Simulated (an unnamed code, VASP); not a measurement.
# HfS2 in two plane-wave programs, part 2 of 2

One calculation is typed for both programs; each brings its own data sets. How far apart do they land? The cell is taken from a series of runs on this material, whose earlier steps may have relaxed, scaled, displaced or heated it; both programs get it as it stands.

VASP 6.6.1 and the unnamed code.

So far: The starting structure; VASP: zone-centre phonons, PBE with D3(BJ).

**3. The unnamed code: zone-centre phonons, PBE with D3(BJ)**

Level of this step: the unnamed code beside VASP: Kohn-Sham DFT, plane waves, PBE with D3(BJ) (unnamed code).

The unnamed code runs on its PAW soft_1 files.

The same cell, functional and mesh now go to the unnamed code, which takes its cutoff from its data sets.

The input, input.yaml:

```yaml
crystal:
  lattice:
    - [3.6004191267, 0.0, 0.0]
    - [-1.8002095634, 3.118054428, 0.0]
    - [0.0, 0.0, 5.7280992699]
  atoms:
    - { symbol: S, position: [0.6666666667, 0.3333333333, 0.7456007546] }
    - { symbol: S, position: [0.3333333333, 0.6666666667, 0.2543992454] }
    - { symbol: Hf, position: [0.0, 0.0, 0.0] }
kpoints:
  mp_grid: { grid: [9, 9, 6] }
hamiltonian:
  xc: pbe
  dispersion: d3bj
  pseudopotentials: { kind: paw, paw: { folder: soft_1 } }
scf:
  occupations: { method: fixed }
output:
  eigenvalues: true
phonons:
  method: dfpt
  dielectric: true
  rigid_motions: translations
```

Run with:

```console
> dft run input.yaml --threads 4 --pin off --max-ram 10240MiB --backend cpu --events-out ev --progress --plain --runs-dir out
```

Numbers of over 12 decimals in the logs are rounded to 6 here.

The log of the run:

```text
Engine: dft, aarch64-unknown-linux-gnu
Pseudopotentials: kind: paw
Pseudopotential: S, paw, valence charge 6, recommended cutoff 420 eV (normal), soft_1/S.paw
Pseudopotential: Hf, paw, valence charge 26, recommended cutoff 420 eV (normal), soft_1/Hf.paw
Functional definition: PBE
  parameter kappa = 0.804
  parameter beta = 0.066725
  exchange = pbe_x(kappa = kappa, mu = beta*pi^2/3)
  correlation = pbe_c(beta = beta)
Crystal: 3 atoms, lattice volume = 64.305 Å³
Basis set: ecut = 420 eV, 1243 PW (Γ), exchange–correlation on 50×50×80 points (8 copies of the dense FFT grid, shifted against one another)
Bands: 23, of which v1, the nominal top of the filled ones, is band 19 counted from 1 (18 counted from 0)
Symmetry: 12 space group operations
k-points: 140 of 486 (irreducible under 2 space group operations, time reversal used)
Non-local potential: S, projectors of the file, l = 0: 2, l = 1: 2, l = 2: 1
Non-local potential: Hf, projectors of the file, l = 0: 3, l = 1: 2, l = 2: 2, l = 3: 3
PAW form: soft (Blöchl's): semilocal exchange-correlation on the pseudo side does not see the compensation charge
PAW one-centre angular grid: S, 110 points (default); XC on 64 Gauss nodes
PAW one-centre angular grid: Hf, 590 points (default); XC on 64 Gauss nodes
Initial density: superposition of atomic densities (chi_scale 0.1, normalization cell, long waves kept (reshape's long-wave potential 0.06 eV rms))
Initial wavefunctions: pseudopotential atomic-orbital guess
Functional: x = pbe(κ = 0.804, μ = 0.219515), c = pbe(β = 0.066725)
SCF iter   1: F=—  HF=-17533.597892 eV  |F-HF|=—  |Δ(HF+E_count)|=         —  Δρ=6.22e-2  dr2=7.39e0  ethr=3.10e-3  ⟨swp⟩=4.7  Hψ=12699  notcnv=0  defer=261
preconditioner: auto → Resta (q_TF=auto, 2.499 Å⁻¹)  ε∞=5.2  [insulator: Δε(μ)=0.253 eV  Ē_g=12.401 eV  n_scr=22 (ndim 8)  ℏωp=25.4 eV  f_vac=0.013  ε∞_Penn≈5.2]
SCF iter   2: F=—  HF=-17532.202474 eV  |F-HF|=—  |Δ(HF+E_count)|=    1.40e0  Δρ=2.46e-2  dr2=6.45e-1  ethr=3.10e-3  ⟨swp⟩=3.1  Hψ=7204  notcnv=0  defer=242
SCF iter   3: F=—  HF=-17532.029535 eV  |F-HF|=—  |Δ(HF+E_count)|=   1.73e-1  Δρ=1.23e-2  dr2=1.37e-1  ethr=1.70e-3  ⟨swp⟩=2.0  Hψ=5602  notcnv=0  defer=268
SCF iter   4: F=—  HF=-17532.002760 eV  |F-HF|=—  |Δ(HF+E_count)|=   2.68e-2  Δρ=5.85e-3  dr2=2.21e-2  ethr=3.60e-4  ⟨swp⟩=2.0  Hψ=6172  notcnv=0  defer=268
SCF iter   5: F=—  HF=-17532.004091 eV  |F-HF|=—  |Δ(HF+E_count)|=   1.33e-3  Δρ=1.96e-3  dr2=2.52e-3  ethr=5.81e-5  ⟨swp⟩=2.0  Hψ=5550  notcnv=0  defer=276
SCF iter   6: F=—  HF=-17532.005501 eV  |F-HF|=—  |Δ(HF+E_count)|=   1.41e-3  Δρ=4.41e-4  dr2=1.51e-4  ethr=6.62e-6  ⟨swp⟩=2.0  Hψ=5604  notcnv=0  defer=276
SCF iter   7: F=—  HF=-17532.005764 eV  |F-HF|=—  |Δ(HF+E_count)|=   2.63e-4  Δρ=1.20e-4  dr2=1.69e-5  ethr=3.99e-7  ⟨swp⟩=2.0  Hψ=5938  notcnv=0  defer=209
SCF iter   8: F=—  HF=-17532.005794 eV  |F-HF|=—  |Δ(HF+E_count)|=   2.96e-5  Δρ=3.04e-5  dr2=6.37e-7  ethr=4.44e-8  ⟨swp⟩=2.0  Hψ=5326  notcnv=0  defer=131
SCF iter   9: F=—  HF=-17532.005796 eV  |F-HF|=—  |Δ(HF+E_count)|=   2.52e-6  Δρ=9.03e-6  dr2=7.11e-8  ethr=1.68e-9  ⟨swp⟩=2.1  Hψ=5677  notcnv=0  defer=27
SCF iter  10: F=—  HF=-17532.005796 eV  |F-HF|=—  |Δ(HF+E_count)|=   1.54e-7  Δρ=2.44e-6  dr2=6.22e-9  ethr=1.87e-10  ⟨swp⟩=2.0  Hψ=5587  notcnv=0  defer=27
SCF iter  11: F=—  HF=-17532.005796 eV  |F-HF|=—  |Δ(HF+E_count)|=   6.38e-9  Δρ=1.08e-6  dr2=1.58e-9  ethr=1.64e-11  ⟨swp⟩=2.0  Hψ=5328  notcnv=0  defer=27
SCF iter  12: F=-17532.005796 eV  HF=-17532.005796 eV  |F-HF|=2.18e-11  |Δ(HF+E_count)|=  1.89e-10  Δρ=2.25e-7  dr2=4.41e-11  ethr=1.00e-12  ⟨swp⟩=10.1  Hψ=24002  notcnv=0
SCF 1 converged in 12 iterations: F = -17532.005796 eV  dr2 = 4.41e-11
  greatest PAW one-centre occupation: 0.999 electrons in one spin orbital (limit 2), on the Hf atom at site 2 (counted from 0), in its partial waves of l = 0
NSCF: frozen V_eff on 4 k-points
DFPT response loops at Γ: preconditioner auto → Resta (q_TF=auto, 2.499 Å⁻¹)  ε∞=8.5 (no band partly filled); β = 1.00, the filter's whole step (`scf.mixing.beta` (0.50) is not read by the response loops at its default; to damp them type it under 1.00, their step now; it binds the ground state too); Broyden in place of MSR1
── the response to a field inside a basis, on 12×12×8 k-points: an SCF that follows is theirs, and a resumed run solves both again ──
Bands: 20, of which v1, the nominal top of the filled ones, is band 19 counted from 1 (18 counted from 0)
k-points: 312 of 1152 (irreducible under 4 space group operations)
Initial density: handed on by an earlier stage of this run
Initial wavefunctions: pseudopotential atomic-orbital guess (no wavefunctions were taken with the density)
Eigensolver: Dense (312 Hₖ)
SCF iter   1: F=—  HF=-17532.002245 eV  |F-HF|=—  |Δ(HF+E_count)|=         —  Δρ=1.15e-4  dr2=4.57e-6  ethr=1.00e-1
preconditioner: auto → Resta (q_TF=auto, 2.499 Å⁻¹)  ε∞=7.4  [insulator: Δε(μ)=0.890 eV  Ē_g=10.022 eV  n_scr=22 (ndim 8)  ℏωp=25.4 eV  f_vac=0.039  ε∞_Penn≈7.4]
SCF iter   2: F=—  HF=-17532.002244 eV  |F-HF|=—  |Δ(HF+E_count)|=   8.86e-7  Δρ=7.59e-5  dr2=2.31e-6  ethr=1.20e-8
SCF iter   3: F=—  HF=-17532.002244 eV  |F-HF|=—  |Δ(HF+E_count)|=   4.00e-7  Δρ=3.45e-5  dr2=2.55e-7  ethr=6.09e-9
SCF iter   4: F=-17532.002245 eV  HF=-17532.002245 eV  |F-HF|=2.28e-8  |Δ(HF+E_count)|=   2.31e-7  Δρ=9.54e-6  dr2=2.63e-8  ethr=6.71e-10
SCF 1 converged in 4 iterations: F = -17532.002245 eV  dr2 = 2.63e-8
DFPT response loops at Γ: preconditioner auto → Resta (q_TF=auto, 2.499 Å⁻¹)  ε∞=8.2 (no band partly filled); β = 1.00, the filter's whole step (`scf.mixing.beta` (0.50) is not read by the response loops at its default; to damp them type it under 1.00, their step now; it binds the ground state too); Broyden in place of MSR1
WARN: field response: ε∞ stands inside a basis, on 12×12×8 points; the force constants stand on the 9×9×6 k-mesh, whose period is 13.14 times the interband length at k = (0.0000, 0.4444, 0.0000), direct gap 2.513 eV, under 14: take them and everything formed from them as unconverged, and compare with a denser kpoints.mp_grid
SCF converged after 12 iterations
Free energy (F): -17532.005796 eV
Harris-Foulkes:  -17532.005796 eV  (|F-HF|=2.18e-11)
Internal energy: -17532.005796 eV  (E = F + TS)
E sigma→0 (E₀):  -17532.005796 eV
Fermi energy:    9.257566 eV
--- Per-component energies (eV) ---
  E_band       = -207.666712
  E_kinetic    = 617.346635
  E_local      = -9230.888468  (includes V_loc(G=0)·N_el)
  E_nonlocal   = 130.137884
  E_hartree    = 4387.541559
  E_xc         = -444.380718
  E_vxc        = -420.231700  (∫ρ·V_xc dr)
  E_paw        = -8914.946234  (= ΣΔE_a)
  E_vpaw       = -79.114694  (= ΣTr[D̂ρ^β])
  E_aug_tail   = 0.000082  (compensation charges beyond the density's cutoff)
  E_ewald      = -4075.782361
  E_disp       = -1.034177  (pairwise vdW)
  E_smearing   = -0.000000  (= −TS)
  E_closure    = -0.000000  (closes the sum)
  Σ components = -17532.005796   (vs F -17532.005796, Δ=0.00e0)
--- Band table (eV; the first three rows and the last of 140) ---
  k-point 0: bands = [... 15 lower, 6.3028, 9.0475, 9.0475, 9.2576, 11.0710, 11.0710, 11.6154, 14.3549]
  k-point 1: bands = [... 15 lower, 6.3174, 8.7358, 8.9974, 8.9974, 11.0558, 11.0558, 11.7580, 14.4890]
  k-point 2: bands = [... 15 lower, 6.3477, 7.7240, 8.8994, 8.8994, 11.0250, 11.0250, 11.8923, 14.7804]
  k-point 139: bands = [... 15 lower, 6.5743, 6.7917, 7.1300, 7.9097, 11.5755, 11.6545, 13.2396, 14.4503]
--- Phonons (Γ-DFPT): 4 representative perturbations + reference, on 140 of 486 k-points (Σ response iterations 14) ---
  k mesh reduced under 2 symmetry operations, with k and −k counted as one. Each operation leaves every solved perturbation unchanged. A smaller set is not considered because the run solves the response to a homogeneous field
  ASR residual: 9.728e-5 → 0.000e0 eV/Å²; symmetrization residual: 6.503e-5 eV/Å²
  pairwise dispersion correction: d3bj (s6 = 1.0, s8 = 0.7875, a1 = 0.4289, a2_bohr = 4.4407), with the weights of each atom's references fixed at the reference crystal's, and the forces and stress that the weights' published response gives there kept as a pressure on the atom's counted neighbours (hamiltonian.dispersion)
  ASR residual per site (eV/Å²): 7.31e-5 7.31e-5 9.73e-5
  Γ frequencies (cm⁻¹): 0.00 0.00 0.00 151.71 151.71 258.13 258.13 305.44 333.14
  ε∞ (high-frequency dielectric tensor):
       10.796640     0.000000     0.000000
        0.000000    10.796640     0.000000
        0.000000     0.000000     5.990130
  ε⁰ (static dielectric tensor: ions relaxed, cell fixed):
       42.378907    -0.000000     0.000000
       -0.000000    42.378907     0.000000
        0.000000     0.000000     6.707872
  ε⁰ − ε∞ (ionic part):
       31.582267    -0.000000     0.000000
       -0.000000    31.582267     0.000000
        0.000000     0.000000     0.717742
  softest optical mode at Γ: 151.71 cm⁻¹; the repairs (sum rule, projections) moved no ω² at Γ by more than (2.36 cm⁻¹)²
  Born effective charges Z* (e; rows j = field, columns β = displacement):
    site 0:
        -3.34715   -0.00000   -0.00000
        -0.00000   -3.34715   -0.00000
        -0.00000   -0.00000   -1.01587
    site 1:
        -3.34715   -0.00000   -0.00000
        -0.00000   -3.34715   -0.00000
        -0.00000   -0.00000   -1.01587
    site 2:
         6.69430    0.00000    0.00000
         0.00000    6.69430    0.00000
         0.00000    0.00000    2.03174
  Z* charge neutrality: 4.244e-3 e pre-enforcement
  solved inside a basis spanned on kpoints, on 12×12×8 k-points, its susceptibility summed on 16×16×8: ε∞ is read to err by 4.3e-2, Z* by 4.9e-2 e (field_mesh: kpoints solves on kpoints); Z* is corrected for what the basis lacks
  optical modes at Γ without the LO–TO term, one row a degenerate level:
      ω (cm⁻¹)  modes    IR ((D/Å)²/amu)
        151.71      2            43.8336
        258.13      2             0.0000
        305.44      1             2.0188
        333.14      1             0.0000
  optical modes at Γ + LO–TO along q̂ = [1.0000, 0.0000, 0.0000]:
      ω (cm⁻¹)  modes    IR ((D/Å)²/amu)
        151.71      1            21.9168
        258.13      2             0.0000
[...]
optical modes at Γ + LO–TO along q̂ = [0.0000, 1.0000, 0.0000]:
      ω (cm⁻¹)  modes    IR ((D/Å)²/amu)
[...]
258.13      2             0.0000
        300.58      1            21.9168
        305.44      1             2.0188
        333.14      1             0.0000
  optical modes at Γ + LO–TO along q̂ = [0.0000, 0.0000, 1.0000]:
      ω (cm⁻¹)  modes    IR ((D/Å)²/amu)
        151.71      2            43.8336
        258.13      2             0.0000
        323.22      1             2.0188
        333.14      1             0.0000
```

Run time: 1.7 min. Hardware: 4 threads of Arm Neoverse V1, shared host; peak memory 1.6 GiB.

The column dr2 measures how far the density is from self-consistency, as an energy; F and HF (Harris–Foulkes) agree once it is small.

**4. Comparison**

Known differences besides the potentials themselves: fixed occupations in the unnamed code, narrow Gaussian smearing in VASP; the data sets hold 38 valence electrons in the unnamed code (on its PAW soft_1 files) and 22 in VASP; the cutoff is 420 eV in the unnamed code and 500 eV in VASP; the unnamed code takes the dispersion share of the force constants at frozen C6 weights, VASP differentiates the full forces; VASP uses finite displacements, the unnamed code perturbation theory. Total energies have different zeros and are not compared.

Both answers:

```
                  quantity  unnamed  VASP  difference
optical mode 1 to 2 (cm⁻¹)   151.7  149.7     +1.34 %
optical mode 3 to 4 (cm⁻¹)   258.1  257.3     +0.33 %
     optical mode 5 (cm⁻¹)   305.4  305.9     -0.14 %
     optical mode 6 (cm⁻¹)   333.1  333.3     -0.05 %
```

Modes are paired by rising frequency, not by their patterns, so a pair may set unlike modes beside each other; they are those without the splitting of longitudinal modes.

**5. Results**

```json
{"r.m.s. difference of the optical zone-centre modes, each program's sorted by frequency (zone-centre phonons, PBE with D3(BJ))": "1.3 cm⁻¹", "difference in optical mode 1 to 2 (zone-centre phonons, PBE with D3(BJ))": "+1.3 %"}
```

In words: The r.m.s. difference of the optical zone-centre modes, each program's sorted by frequency is 1.3 cm⁻¹ (zone-centre phonons, PBE with D3(BJ)). The data sets hold unlike numbers of valence electrons (38 in the unnamed code and 22 in VASP), so part of the differences may come from the potentials. Among the rows given in per cent, the largest difference of the zone-centre phonons, PBE with D3(BJ) pair is in optical mode 1 to 2, +1.3 %. How closely two codes agree says nothing of how well the functional describes the real material.

[Lines on the potential files, build, host, timing and source positions are cut from VASP's logs without a mark.]

[Logs are printed without paths, hosts, clocks, repeated set-up lines and the standing remarks that a program may print on its own settings, such as how far it seeks lower states.]

[Hosts, paths, dates, database ids (printed as entryN), source tags and the programs' standing remarks are cut or masked in the printed files.]

[VASP runs that did not converge can be left out without a line of their own.]
